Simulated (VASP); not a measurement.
# TeRh (P6_3/mmc) in VASP: notebook

TeRh is run at these levels: r2SCAN; tasks: single point.

All numbers are computed with VASP 6.6.1; they aren't measurements. Logs are shortened: lines on timing, memory, paths and dates and some standing lists are left out, and cuts for length are marked.

## (1) The cell of the first run

Symmetry: P6_3/mmc, No. 194, hexagonal system. Conventional cell: a = 4.024 Å, b = 4.024 Å, c = 5.703 Å, α = 90.00°, β = 90.00°, γ = 120.00°. Within 3.7 Å of Te (site symmetry -6m2) lie 6 Rh at 2.73 Å and 6 Te at 3.68 Å. Rh (site symmetry -3m) has 6 Te at 2.73 Å and 2 Rh at 2.85 Å within 3.6 Å.

## (2) Single point, r2SCAN

Contents of POSCAR:

```
TeRh
1.0
    4.0238901047      0.0000000000      0.0000000000
   -2.0119450524      3.4847910527      0.0000000000
    0.0000000000      0.0000000000      5.7029458915
Te Rh
2 2
Direct
    0.3333333333      0.6666666667      0.2500000000
    0.6666666667      0.3333333333      0.7500000000
    0.0000000000      0.0000000000      0.0000000000
    0.0000000000      0.0000000000      0.5000000000
```

Contents of INCAR.step1:

```
SYSTEM = TeRh
PREC = Accurate
ENCUT = 520
ISMEAR = -1
SIGMA = 0.1
LREAL = .False.
LASPH = .True.
NELM = 100
NBANDS = 29
GGA = PE
ALGO = Normal
EDIFF = 1E-4
LWAVE = .True.
LCHARG = .False.
```

Contents of INCAR.step2:

```
SYSTEM = TeRh
PREC = Accurate
ENCUT = 520
EDIFF = 1E-7
ISMEAR = -1
SIGMA = 0.1
LREAL = .False.
LASPH = .True.
NELM = 100
ALGO = Normal
ISIF = 2
LWAVE = .False.
LCHARG = .True.
METAGGA = R2SCAN
LMIXTAU = .True.
LELF = .True.
LVHAR = .True.
NBANDS = 29
ISTART = 1
```

Contents of KPOINTS:

```
Automatic mesh
0
Gamma
  9 9 6
  0 0 0
```

Potentials or basis: VASP PAW PBE potentials, release 64 (Te, Rh_pv).

Started as:

```sh
$ cat potpaw_PBE.64/Te/POTCAR potpaw_PBE.64/Rh_pv/POTCAR > POTCAR
$ cp INCAR.step1 INCAR
$ mpirun -np 1 vasp_std > vasp.out
$ cp INCAR.step2 INCAR
$ mpirun -np 1 vasp_std > vasp.out
```

OUTCAR:

```text
SYSTEM = TeRh
   PREC = Accurate
   ENCUT = 520
   EDIFF = 1E-7
   ISMEAR = -1
   LREAL = .False.
   LASPH = .True.
   NELM = 100
   ISIF = 2
   METAGGA = R2SCAN
   ISTART = 1

 ion  position               nearest neighbor table
   1  0.333  0.667  0.250-   3 2.73   4 2.73   3 2.73   4 2.73   3 2.73   4 2.73   2 3.68   2 3.68
                             2 3.68   2 3.68   2 3.68   2 3.68
   2  0.667  0.333  0.750-   3 2.73   4 2.73   3 2.73   4 2.73   3 2.73   4 2.73   1 3.68   1 3.68
                             1 3.68   1 3.68   1 3.68   1 3.68
   3  0.000  0.000  0.000-   1 2.73   2 2.73   2 2.73   1 2.73   2 2.73   1 2.73   4 2.85   4 2.85

   4  0.000  0.000  0.500-   1 2.73   2 2.73   2 2.73   1 2.73   2 2.73   1 2.73   3 2.85   3 2.85

  LATTYP: Found a hexagonal cell.
 ALAT       =     4.0238901047
 C/A-ratio  =     1.4172717801

  Lattice vectors:

 A1 = (   4.0238901047,   0.0000000000,   0.0000000000)
 A2 = (  -2.0119450524,   3.4847910527,   0.0000000000)
 A3 = (   0.0000000000,   0.0000000000,   5.7029458915)

Analysis of symmetry for initial positions (statically):
=====================================================================
 Subroutine PRICEL returns:
 Original cell was already a primitive cell.

 Routine SETGRP: Setting up the symmetry group for a
 hexagonal supercell.

 Subroutine GETGRP returns: Found 24 space group operations
 (whereof 12 operations were pure point group operations)
 out of a pool of 24 trial point group operations.

The static configuration has the point symmetry D_3d.
 The point group associated with its full space group is D_6h.

Analysis of symmetry for dynamics (positions and initial velocities):
=====================================================================
 Subroutine PRICEL returns:
 Original cell was already a primitive cell.

 Routine SETGRP: Setting up the symmetry group for a
 hexagonal supercell.

 Subroutine GETGRP returns: Found 24 space group operations
 (whereof 12 operations were pure point group operations)
 out of a pool of 24 trial point group operations.

The dynamic configuration has the point symmetry D_3d.
 The point group associated with its full space group is D_6h.

 Subroutine INISYM returns: Found 24 space group operations
 (whereof 12 operations are pure point group operations),
 and found     1 'primitive' translations

----------------------------------------------------------------------------------------

                                     Primitive cell

  volume of cell :      79.9691

  direct lattice vectors                    reciprocal lattice vectors
     4.023890105  0.000000000  0.000000000     0.248515733  0.143480626  0.000000000
    -2.011945052  3.484791053  0.000000000     0.000000000  0.286961251  0.000000000
     0.000000000  0.000000000  5.702945891     0.000000000  0.000000000  0.175347973

  length of vectors
     4.023890105  4.023890105  5.702945891     0.286961251  0.286961251  0.175347973

  position of ions in fractional coordinates (direct lattice)
     0.333333333  0.666666667  0.250000000
     0.666666667  0.333333333  0.750000000
     0.000000000  0.000000000  0.000000000
     0.000000000  0.000000000  0.500000000

  ion indices of the primitive-cell ions
   primitive index   ion index
                 1           1
                 2           2
                 3           3
                 4           4

----------------------------------------------------------------------------------------

 KPOINTS: Automatic mesh

Automatic generation of k-mesh.
 Grid dimensions read from file:
 generate k-points for:    9    9    6

 Generating k-lattice:

  Cartesian coordinates                     Fractional coordinates (reciprocal lattice)
     0.027612859  0.015942292  0.000000000     0.111111111  0.000000000  0.000000000
     0.000000000  0.031884583  0.000000000     0.000000000  0.111111111  0.000000000
     0.000000000  0.000000000  0.029224662     0.000000000  0.000000000  0.166666667

  Length of vectors
     0.031884583  0.031884583  0.029224662

  Shift w.r.t. Gamma in fractional coordinates (k-lattice)
     0.000000000  0.000000000  0.000000000

 Subroutine IBZKPT returns following result:
 ===========================================

 Found     48 irreducible k-points:

 Following reciprocal coordinates:
            Coordinates               Weight
  0.000000  0.000000  0.000000      1.000000
  0.111111  0.000000  0.000000      6.000000
  0.222222  0.000000  0.000000      6.000000
  0.333333  0.000000  0.000000      6.000000
  0.444444  0.000000  0.000000      6.000000
  0.111111  0.111111  0.000000      6.000000
[... 16 lines left out ...]
  0.333333  0.222222  0.166667     24.000000
  0.333333  0.333333  0.166667      4.000000
 [... further k-points ...]
   k-points           NKPTS =     48   k-points in BZ     NKDIM =     48   number of bands    NBANDS=     29
   number of dos      NEDOS =    301   number of ions     NIONS =      4
   total plane-waves  NPLWV =  37800
   dimension x,y,z NGX =    30 NGY =   30 NGZ =   42
   dimension x,y,z NGXF=    60 NGYF=   60 NGZF=   84
   ions per type =               2   2
   NGX,Y,Z   is equivalent  to a cutoff of  12.39, 12.39, 12.24 a.u.
   NGXF,Y,Z  is equivalent  to a cutoff of  24.79, 24.79, 24.49 a.u.
 SYSTEM =  TeRh
   PREC   = accura    normal or accurate (medium, high low for compatibility)
   ISTART =      1    job   : 0-new  1-cont  2-samecut
   ICHARG =      0    charge: 1-file 2-atom 10-const
   ISPIN  =      1    spin polarized calculation?
   LNONCOLLINEAR =      F non collinear calculations
   LSORBIT =      F    spin-orbit coupling
   LASPH  =      T    aspherical Exc in radial PAW
   ENCUT  =  520.0 eV  38.22 Ry    6.18 a.u.   7.48  7.48 10.60*2*pi/ulx,y,z
   NELM   =    100;   NELMIN=  2; NELMDL=  0     # of ELM steps
   EDIFF  = 0.1E-06   stopping-criterion for ELM
   LREAL  =      F    real-space projection
   EDIFFG = 0.1E-05   stopping-criterion for IOM
   NSW    =      0    number of steps for IOM
   IBRION =     -1    ionic relax: 0-MD 1-quasi-New 2-CG
   NFREE  =      0    steps in history (QN), initial steepest desc. (CG)
   ISIF   =      2    stress and relaxation
   ISYM   =      2    0-nonsym 1-usesym 2-fastsym
   POTIM  = 0.5000    time-step for ionic-motion
   TEBEG  =    0.0;   TEEND  =   0.0 temperature during run
   PSTRESS=    0.0 pullay stress
   NELECT =      42.0000    total number of electrons
   NUPDOWN=      -1.0000    fix difference up-down
   EMIN   =  10.00;   EMAX   =-10.00  energy-range for DOS
   EFERMI =   0.00;   METHOD = LEGACY
   ISMEAR =    -1;   SIGMA  =   0.10  broadening in eV -4-tet -1-fermi 0-gaus
   EFERMI_NEDOS =   21; number of points for ismear=-14 and -15
   IALGO  =     38    algorithm
   IMIX   =      4    mixing-type and parameters
     AMIX     =   0.40;   BMIX     =  1.00
     AMIX_MAG =   1.60;   BMIX_MAG =  1.00
  volume/ion in A,a.u.               =      19.99       134.91
  Fermi-wavevector in a.u.,A,eV,Ry     =   1.320841  2.496028 23.737011  1.744621
  Thomas-Fermi vector in A             =   2.450638
   LORBIT       =      0    0 simple, 1 ext, 2 COOP (PROOUT), +10 PAW based schemes
   METAGGA = R2SCAN    functional components
   LHFCALC =     F    Hartree Fock is set to
   AEXX    =    0.0000 exact exchange contribution
   IVDW    =     0    specifies the selected vdW correction
   LEPSILON=     F    determine dielectric tensor
   LRPA    =     F    only Hartree local field effects (RPA)
 non-spin polarized calculation
  energy-cutoff  :      520.00
  volume of cell :       79.97
 maximum number of plane-waves:      2181
 NGX is ok and might be reduce to    30
   NGX = 15   NGY = 15   NGZ = 21

 number of electron      42.0000017 magnetization

 Free energy of the ion-electron system (eV)
  ---------------------------------------------------
  ext. energy  EPLUGINS =         0.00000000
  ---------------------------------------------------
  free energy    TOTEN  =      -100.54248150 eV

  energy without entropy =     -100.46922761  energy(sigma->0) =     -100.50585455

 E-fermi :  10.1221     XC(G=0): -12.2641

 val. band max:       10.1185444667   @ k =   0.4444   0.0000   0.1667
 cond. band min:      10.1562984991   @ k =   0.2222   0.1111   0.0000
 fundamental gap:      0.0377540324
 Fermi energy:        10.1220903629

 k-point     1 :       0.0000    0.0000    0.0000
  band No.  band energies     occupation
      1     -37.7708      2.00000
      2     -37.5947      2.00000
      3     -37.5947      2.00000
      4     -37.5698      2.00000
      5     -37.5698      2.00000
      6     -37.5310      2.00000
[... 21 lines left out ...]
     28      15.8716      0.00000
     29      19.3430      0.00000

 k-point     2 :       0.1111    0.0000    0.0000
  band No.  band energies     occupation
      1     -37.7705      2.00000
      2     -37.5958      2.00000
      3     -37.5950      2.00000
      4     -37.5706      2.00000
      5     -37.5699      2.00000
      6     -37.5309      2.00000
[... 21 lines left out ...]
     28      16.5771      0.00000
     29      17.9601      0.00000

 k-point     3 :       0.2222    0.0000    0.0000
  band No.  band energies     occupation
      1     -37.7698      2.00000
      2     -37.5985      2.00000
      3     -37.5957      2.00000
      4     -37.5726      2.00000
      5     -37.5703      2.00000
      6     -37.5306      2.00000
[... 21 lines left out ...]
     28      17.1287      0.00000
     29      17.2336      0.00000

 k-point     4 :       0.3333    0.0000    0.0000
  band No.  band energies     occupation
      1     -37.7691      2.00000
      2     -37.6016      2.00000
      3     -37.5965      2.00000
      4     -37.5749      2.00000
      5     -37.5707      2.00000
      6     -37.5303      2.00000
[... 597 lines left out ...]
     28      17.1539      0.00000
     29      17.4365      0.00000

 k-point    23 :       0.3333    0.2222    0.1667
  band No.  band energies     occupation
      1     -37.7526      2.00000
      2     -37.6007      2.00000
      3     -37.5975      2.00000
      4     -37.5773      2.00000
      5     -37.5745      2.00000
      6     -37.5462      2.00000
[... 21 lines left out ...]
     28      18.1464      0.00000
     29      18.6922      0.00000

 k-point    24 :       0.3333    0.3333    0.1667
  band No.  band energies     occupation
      1     -37.7525      2.00000
      2     -37.5994      2.00000
      3     -37.5994      2.00000
      4     -37.5761      2.00000
      5     -37.5761      2.00000
      6     -37.5461      2.00000
[... 21 lines left out ...]
     28      18.1368      0.00000
     29      18.8941      0.00000

 [... further k-points ...]

------------------------ aborting loop because EDIFF is reached ----------------------------------------

  FORCE on cell =-STRESS in cart. coord.  units (eV):
  Direction    XX          YY          ZZ          XY          YZ          ZX
  --------------------------------------------------------------------------------------
  -------------------------------------------------------------------------------------
  Total        0.0505164      0.0505164      0.0666921     -0.0000000      0.0000000     -0.0000000
  in kB        1.0120944      1.0120944      1.3361743     -0.0000000      0.0000000     -0.0000000
  external PRESSURE =       1.1201210 kB  Pullay stress =       0.0000000 kB

 VOLUME and BASIS-vectors are now :
 -----------------------------------------------------------------------------
  energy-cutoff  :      520.00
  volume of cell :       79.97
      direct lattice vectors                 reciprocal lattice vectors
     4.023890105  0.000000000  0.000000000     0.248515733  0.143480626  0.000000000
    -2.011945052  3.484791053  0.000000000     0.000000000  0.286961251  0.000000000
     0.000000000  0.000000000  5.702945891     0.000000000  0.000000000  0.175347973

 POSITION                                       TOTAL-FORCE (eV/Angst)
 -----------------------------------------------------------------------------------
     -0.00000      2.32319      1.42574        -0.000000      0.000000      0.000000
      2.01195      1.16160      4.27721         0.000000     -0.000000      0.000000
      0.00000      0.00000      0.00000        -0.000000      0.000000      0.000000
      0.00000      0.00000      2.85147        -0.000000      0.000000      0.000000
 -----------------------------------------------------------------------------------
    total drift:                               -0.000000      0.000000      0.000000

  FREE ENERGIE OF THE ION-ELECTRON SYSTEM (eV)
  ---------------------------------------------------
  free  energy   TOTEN  =      -100.5424814962 eV

  energy  without entropy=     -100.4692276114  energy(sigma->0) =     -100.50585455
```

Run time: 3.6 min. Hardware: 1 thread of Intel Xeon 6975P-C (Granite Rapids), shared host; peak memory 0.25 GiB.

Results:

- Free energy: -100.5425 eV
- Pressure: 0.1 GPa
- Band gap on the k mesh: zero (bands 21 and 22 overlap by 2.88 eV)

Levels at points of the mesh, in eV from the Fermi level:
```
           k point  band 17  band 18  band 19  band 20  band 21  band 22  band 23  band 24  band 25  band 26
(0.00, 0.00, 0.00)    -1.40    -1.40    -1.14    -1.14     0.31     0.82     2.91     3.06     3.06     5.01
(0.00, 0.00, 0.50)    -2.60    -2.60    -1.37    -1.37     1.67     1.67     1.67     1.67     5.34     5.34
```

Caveat: the PAW data sets were made with another functional, which shifts forces and pressure a little; spin-orbit coupling is left out, which moves the levels of the heavy elements.

## (3) Single point, r2SCAN

This run uses another cell than the first one, of 18.79 Å³/atom.

Contents of POSCAR:

```
TeRh
1.0
    3.9417468515     -0.0000000029      0.0000000000
   -1.9708734233      3.4136529101      0.0000000000
    0.0000000000      0.0000000000      5.5865265700
Te Rh
2 2
Direct
    0.3333333333      0.6666666667      0.2500000000
    0.6666666667      0.3333333333      0.7500000000
    0.0000000000      0.0000000000      0.0000000000
    0.0000000000      0.0000000000      0.5000000000
```

Contents of INCAR.step1:

```
ALGO = Normal
EDIFF = 1E-4
ENCUT = 520
GGA = PE
ISMEAR = -1
LASPH = True
LCHARG = False
LREAL = False
LWAVE = True
NBANDS = 29
NELM = 100
PREC = Accurate
SIGMA = 0.1
```

Contents of INCAR.step2:

```
ALGO = Normal
EDIFF = 1E-6
ENCUT = 520
ISIF = 2
ISMEAR = -1
ISTART = 1
LASPH = True
LCHARG = False
LMIXTAU = True
LREAL = False
LWAVE = False
METAGGA = R2SCAN
NBANDS = 29
NELM = 100
PREC = Accurate
SIGMA = 0.1
```

Contents of KPOINTS:

```
k-points
0
Gamma
  10 10 6
```

Potentials or basis: VASP PAW PBE potentials, release 64 (Te, Rh_pv).

Started as:

```sh
$ cat potpaw_PBE.64/Te/POTCAR potpaw_PBE.64/Rh_pv/POTCAR > POTCAR
$ cp INCAR.step1 INCAR
$ mpirun -np 1 vasp_std > vasp.out
$ cp INCAR.step2 INCAR
$ mpirun -np 1 vasp_std > vasp.out
```

OUTCAR:

```text
EDIFF = 1E-6
   ENCUT = 520
   ISIF = 2
   ISMEAR = -1
   ISTART = 1
   LASPH = True
   LREAL = False
   METAGGA = R2SCAN
   NELM = 100
   PREC = Accurate

 ion  position               nearest neighbor table
   1  0.333  0.667  0.250-   3 2.67   4 2.67   3 2.67   4 2.67   3 2.67   4 2.67   2 3.60   2 3.60
                             2 3.60   2 3.60   2 3.60   2 3.60
   2  0.667  0.333  0.750-   3 2.67   4 2.67   3 2.67   4 2.67   3 2.67   4 2.67   1 3.60   1 3.60
                             1 3.60   1 3.60   1 3.60   1 3.60
[... 974 lines left out ...]
  Direction    XX          YY          ZZ          XY          YZ          ZX
  --------------------------------------------------------------------------------------
  -------------------------------------------------------------------------------------
  Total        4.6005444      4.6005444      4.6528318     -0.0000000      0.0000000     -0.0000000
  in kB       98.0550242     98.0550242     99.1694656     -0.0000000      0.0000000     -0.0000000
  external PRESSURE =      98.4265047 kB  Pullay stress =       0.0000000 kB

 VOLUME and BASIS-vectors are now :
 -----------------------------------------------------------------------------
  energy-cutoff  :      520.00
  volume of cell :       75.17
      direct lattice vectors                 reciprocal lattice vectors
     3.941746852 -0.000000003  0.000000000     0.253694628  0.146470661  0.000000000
    -1.970873423  3.413652910  0.000000000     0.000000000  0.292941323  0.000000000
     0.000000000  0.000000000  5.586526570     0.000000000  0.000000000  0.179002102

 POSITION                                       TOTAL-FORCE (eV/Angst)
 -----------------------------------------------------------------------------------
      0.00000      2.27577      1.39663         0.000000      0.000000      0.000000
      1.97087      1.13788      4.18989        -0.000000     -0.000000      0.000000
      0.00000      0.00000      0.00000         0.000000     -0.000000      0.000000
      0.00000      0.00000      2.79326         0.000000     -0.000000      0.000000
 -----------------------------------------------------------------------------------
    total drift:                                0.000000     -0.000000      0.000000

  FREE ENERGIE OF THE ION-ELECTRON SYSTEM (eV)
  ---------------------------------------------------
  free  energy   TOTEN  =      -100.3992611538 eV

  energy  without entropy=     -100.3314604036  energy(sigma->0) =     -100.36536078
```

OUTCAR.step1:

```text
EDIFF = 1E-4
   ENCUT = 520
   GGA = PE
   ISMEAR = -1
   LASPH = True
   LREAL = False
[... 1001 lines left out ...]
      1.97087      1.13788      4.18989         0.000000     -0.000000      0.000000
      0.00000      0.00000      0.00000         0.000000      0.000000      0.000000
      0.00000      0.00000      2.79326         0.000000      0.000000      0.000000
 -----------------------------------------------------------------------------------
    total drift:                                0.000000     -0.000000      0.000000

  FREE ENERGIE OF THE ION-ELECTRON SYSTEM (eV)
  ---------------------------------------------------
  free  energy   TOTEN  =       -21.8431473175 eV

  energy  without entropy=      -21.7693547946  energy(sigma->0) =      -21.80625106
```

Run time: 3.5 min. Hardware: 1 thread of Intel Xeon 6975P-C (Granite Rapids), shared host; peak memory 0.26 GiB.

What came out:

| Property | Result |
| --- | --- |
| Free energy | -100.3993 eV |
| Pressure | 9.8 GPa |
| Band gap on the k mesh | zero (bands 21 and 22 overlap by 2.96 eV) |

Levels at points of the mesh, in eV from the Fermi level:
| k point | band 19 | band 20 | band 21 | band 22 | band 23 | band 24 |
| --- | --- | --- | --- | --- | --- | --- |
| (0.00, 0.00, 0.00) | -1.18 | -1.18 | 0.38 | 0.88 | 2.78 | 3.31 |
| (0.50, 0.00, 0.00) | -1.94 | -1.57 | -1.56 | -0.19 | 2.11 | 3.55 |
| (0.00, 0.00, 0.50) | -1.45 | -1.45 | 1.81 | 1.81 | 1.81 | 1.81 |
| (0.50, 0.00, 0.50) | -2.18 | -2.18 | 0.21 | 0.21 | 1.73 | 1.73 |

Caveat: the cell stands under pressure; the PAW data sets were made with another functional, which shifts forces and pressure a little; spin-orbit coupling is left out, which moves the levels of the heavy elements.

The gap in the log of VASP goes by the Fermi energy; the results here count the filled bands.